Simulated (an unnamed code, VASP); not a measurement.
# ZnHOF: VASP beside the unnamed code, part 2 of 3

Aim: how closely do two programs agree when they are given the same cell, functional and k mesh? The cell is taken from a series of runs on this material, whose earlier steps may have relaxed, scaled, displaced or heated it; both programs get it as it stands.

VASP 6.6.1 and the unnamed code.

So far: The structure; VASP: dielectric response, PBE.

### 2. VASP: dielectric response, PBE (continued)

Level of this step: PBE; plane waves and PAW (Zn, H, O, F) (VASP).

From OUTCAR (step 2):

```text
ion  position               nearest neighbor table
   1  0.128  0.750  0.525-  10 2.03  10 2.03  11 2.09  14 2.10  13 2.14  13 2.14
   2  0.372  0.250  0.025-   9 2.03   9 2.03  12 2.09  13 2.10  14 2.14  14 2.14
   3  0.628  0.750  0.975-  12 2.03  12 2.03   9 2.09  16 2.10  15 2.14  15 2.14
   4  0.872  0.250  0.475-  11 2.03  11 2.03  10 2.09  15 2.10  16 2.14  16 2.14
   5  0.914  0.750  0.904-  11 0.98
   6  0.586  0.250  0.404-  12 0.98
   7  0.414  0.750  0.596-   9 0.98
   8  0.086  0.250  0.096-  10 0.98
   9  0.442  0.750  0.795-   7 0.98   2 2.03   2 2.03   3 2.09
  10  0.058  0.250  0.295-   8 0.98   1 2.03   1 2.03   4 2.09
  11  0.942  0.750  0.705-   5 0.98   4 2.03   4 2.03   1 2.09
  12  0.558  0.250  0.205-   6 0.98   3 2.03   3 2.03   2 2.09
  13  0.194  0.250  0.802-   2 2.10   1 2.14   1 2.14
  14  0.306  0.750  0.302-   1 2.10   2 2.14   2 2.14
  15  0.694  0.250  0.698-   4 2.10   3 2.14   3 2.14
  16  0.806  0.750  0.198-   3 2.10   4 2.14   4 2.14

  LATTYP: Found a simple orthorhombic cell.
 ALAT       =     3.1125000000
 B/A-ratio  =     1.5153413655
 C/A-ratio  =     3.2861044177

 Subroutine GETGRP returns: Found  8 space group operations
 (whereof  2 operations were pure point group operations)

The static configuration has the point symmetry S_2 .
 The point group associated with its full space group is D_2h.

 Found     24 irreducible k-points:

   k-points           NKPTS =     24   k-points in BZ     NKDIM =     24   number of bands    NBANDS=     68

   dimension x,y,z NGX =    80 NGY =   24 NGZ =   36
   dimension x,y,z NGXF=   160 NGYF=   48 NGZF=   72

   ENCUT  =  520.0 eV  38.22 Ry    6.18 a.u.  19.02  5.79  8.77*2*pi/ulx,y,z

   NELECT =     104.0000    total number of electrons

 k-points in reciprocal lattice and weights: Automatic mesh
   0.00000000  0.00000000  0.00000000       0.021
   0.50000000  0.00000000  0.00000000       0.021
   0.00000000  0.16666667  0.00000000       0.042
   0.50000000  0.16666667  0.00000000       0.042
   0.00000000  0.33333333  0.00000000       0.042
   0.50000000  0.33333333  0.00000000       0.042
   0.00000000  0.50000000  0.00000000       0.021
   0.50000000  0.50000000  0.00000000       0.021
   0.00000000  0.00000000  0.25000000       0.042
[...]
0.00000000  0.50000000  0.50000000       0.021
   0.50000000  0.50000000  0.50000000       0.021

 average (electrostatic) potential at core
       1 -36.3280       2 -36.3280       3 -36.3280       4 -36.3280       5 -37.7905
       6 -37.7905       7 -37.7905       8 -37.7905       9 -73.9270      10 -73.9270
      11 -73.9270      12 -73.9270      13 -78.3106      14 -78.3106      15 -78.3106
      16 -78.3106

  Total        5.3994863      5.8576001      3.4282492      0.0000000     -0.0000000      0.0000000
  in kB       57.6160002     62.5043700     36.5816295      0.0000000     -0.0000000      0.0000000
  external PRESSURE =      52.2339999 kB  Pullay stress =       0.0000000 kB

  energy-cutoff  :      520.00
  volume of cell :      150.15
      direct lattice vectors                 reciprocal lattice vectors
    10.228000000  0.000000000  0.000000000     0.097770825  0.000000000  0.000000000
     0.000000000  3.112500000  0.000000000     0.000000000  0.321285141  0.000000000
     0.000000000  0.000000000  4.716500000     0.000000000  0.000000000  0.212021626

 POSITION                                       TOTAL-FORCE (eV/Angst)
 -----------------------------------------------------------------------------------
      1.31142      2.33437      2.47575         0.004738      0.000000      0.020467
      3.80258      0.77812      0.11750        -0.004738      0.000000      0.020467
      6.42542      2.33437      4.59900         0.004738     -0.000000     -0.020467
      8.91658      0.77812      2.24075        -0.004738     -0.000000     -0.020467
      9.34959      2.33437      4.26263        -0.029571      0.000000      0.067711
      5.99241      0.77812      1.90438         0.029571      0.000000      0.067711
      4.23559      2.33437      2.81212        -0.029571     -0.000000     -0.067711
      0.87841      0.77812      0.45387         0.029571     -0.000000     -0.067711
      4.51920      2.33437      3.75036         0.038884     -0.000000     -0.005292
      0.59480      0.77812      1.39211        -0.038884     -0.000000     -0.005292
      9.63320      2.33437      3.32439         0.038884     -0.000000      0.005292
      5.70880      0.77812      0.96614        -0.038884     -0.000000      0.005292
      1.97982      0.77812      3.78238        -0.008875     -0.000000      0.012444
      3.13418      2.33437      1.42413         0.008875     -0.000000      0.012444
      7.09382      0.77812      3.29237        -0.008875     -0.000000     -0.012444
      8.24818      2.33437      0.93412         0.008875     -0.000000     -0.012444
 -----------------------------------------------------------------------------------
    total drift:                                0.000000     -0.000000      0.000000

 MACROSCOPIC STATIC DIELECTRIC TENSOR (including local field effects in DFT)
 ------------------------------------------------------
           2.955747     0.000000     0.000000
           0.000000     2.942698    -0.000000
           0.000000     0.000000     2.787321
 ------------------------------------------------------

 PIEZOELECTRIC TENSOR (including local field effects)  for field in x, y, z        (C/m^2)
          XX          YY          ZZ          XY          YZ          ZX
  --------------------------------------------------------------------------------
  x     0.00000     0.00000     0.00000     0.00000     0.00000     0.00000
  y     0.00000     0.00000     0.00000     0.00000     0.00000     0.00000
  z     0.00000     0.00000     0.00000     0.00000     0.00000     0.00000

 BORN EFFECTIVE CHARGES (including local field effects) (in |e|, cummulative output)
 ---------------------------------------------------------------------------------
 ion    1
    1     2.31654     0.00000    -0.02696
    2     0.00000     2.34885     0.00000
    3    -0.05195     0.00000     2.01491
 ion    2
    1     2.31654     0.00000     0.02696
    2     0.00000     2.34885     0.00000
    3     0.05195     0.00000     2.01491
 ion    3
    1     2.31654     0.00000     0.02696
    2     0.00000     2.34885     0.00000
    3     0.05195     0.00000     2.01491
 ion    4
    1     2.31654     0.00000    -0.02696
    2     0.00000     2.34885     0.00000
    3    -0.05195     0.00000     2.01491
 ion    5
    1     0.43926     0.00000    -0.22036
    2     0.00000     0.29723     0.00000
    3    -0.24055     0.00000     0.78686
 ion    6
    1     0.43926     0.00000     0.22036
    2     0.00000     0.29723     0.00000
    3     0.24055     0.00000     0.78686
 ion    7
    1     0.43926     0.00000     0.22036
    2     0.00000     0.29723     0.00000
    3     0.24055     0.00000     0.78686
 ion    8
    1     0.43926     0.00000    -0.22036
    2     0.00000     0.29723     0.00000
    3    -0.24055     0.00000     0.78686
 ion    9
    1    -1.37827     0.00000    -0.12987
    2     0.00000    -1.50642     0.00000
    3    -0.10431     0.00000    -1.42273
 ion   10
    1    -1.37827     0.00000     0.12987
    2     0.00000    -1.50642     0.00000
    3     0.10431     0.00000    -1.42273
 ion   11
    1    -1.37827     0.00000     0.12987
    2     0.00000    -1.50642     0.00000
    3     0.10431     0.00000    -1.42273
 ion   12
    1    -1.37827     0.00000    -0.12987
    2     0.00000    -1.50642     0.00000
    3    -0.10431     0.00000    -1.42273
 ion   13
    1    -1.37752     0.00000    -0.30644
    2     0.00000    -1.13966     0.00000
    3    -0.17766     0.00000    -1.37905
 ion   14
    1    -1.37752     0.00000     0.30644
[...]
2     0.00000    -1.13966     0.00000
    3    -0.17766     0.00000    -1.37905
```

[end of part 2 of 3]

[Lines on the potential files, build, host, timing and source positions are cut from VASP's logs without a mark.]

[Logs are printed without paths, hosts, clocks, repeated set-up lines and the standing remarks that a program may print on its own settings, such as how far it seeks lower states.]

[Hosts, paths, dates, database ids (printed as entryN), source tags and the programs' standing remarks are cut or masked in the printed files.]

[VASP runs that did not converge can be left out without a line of their own.]
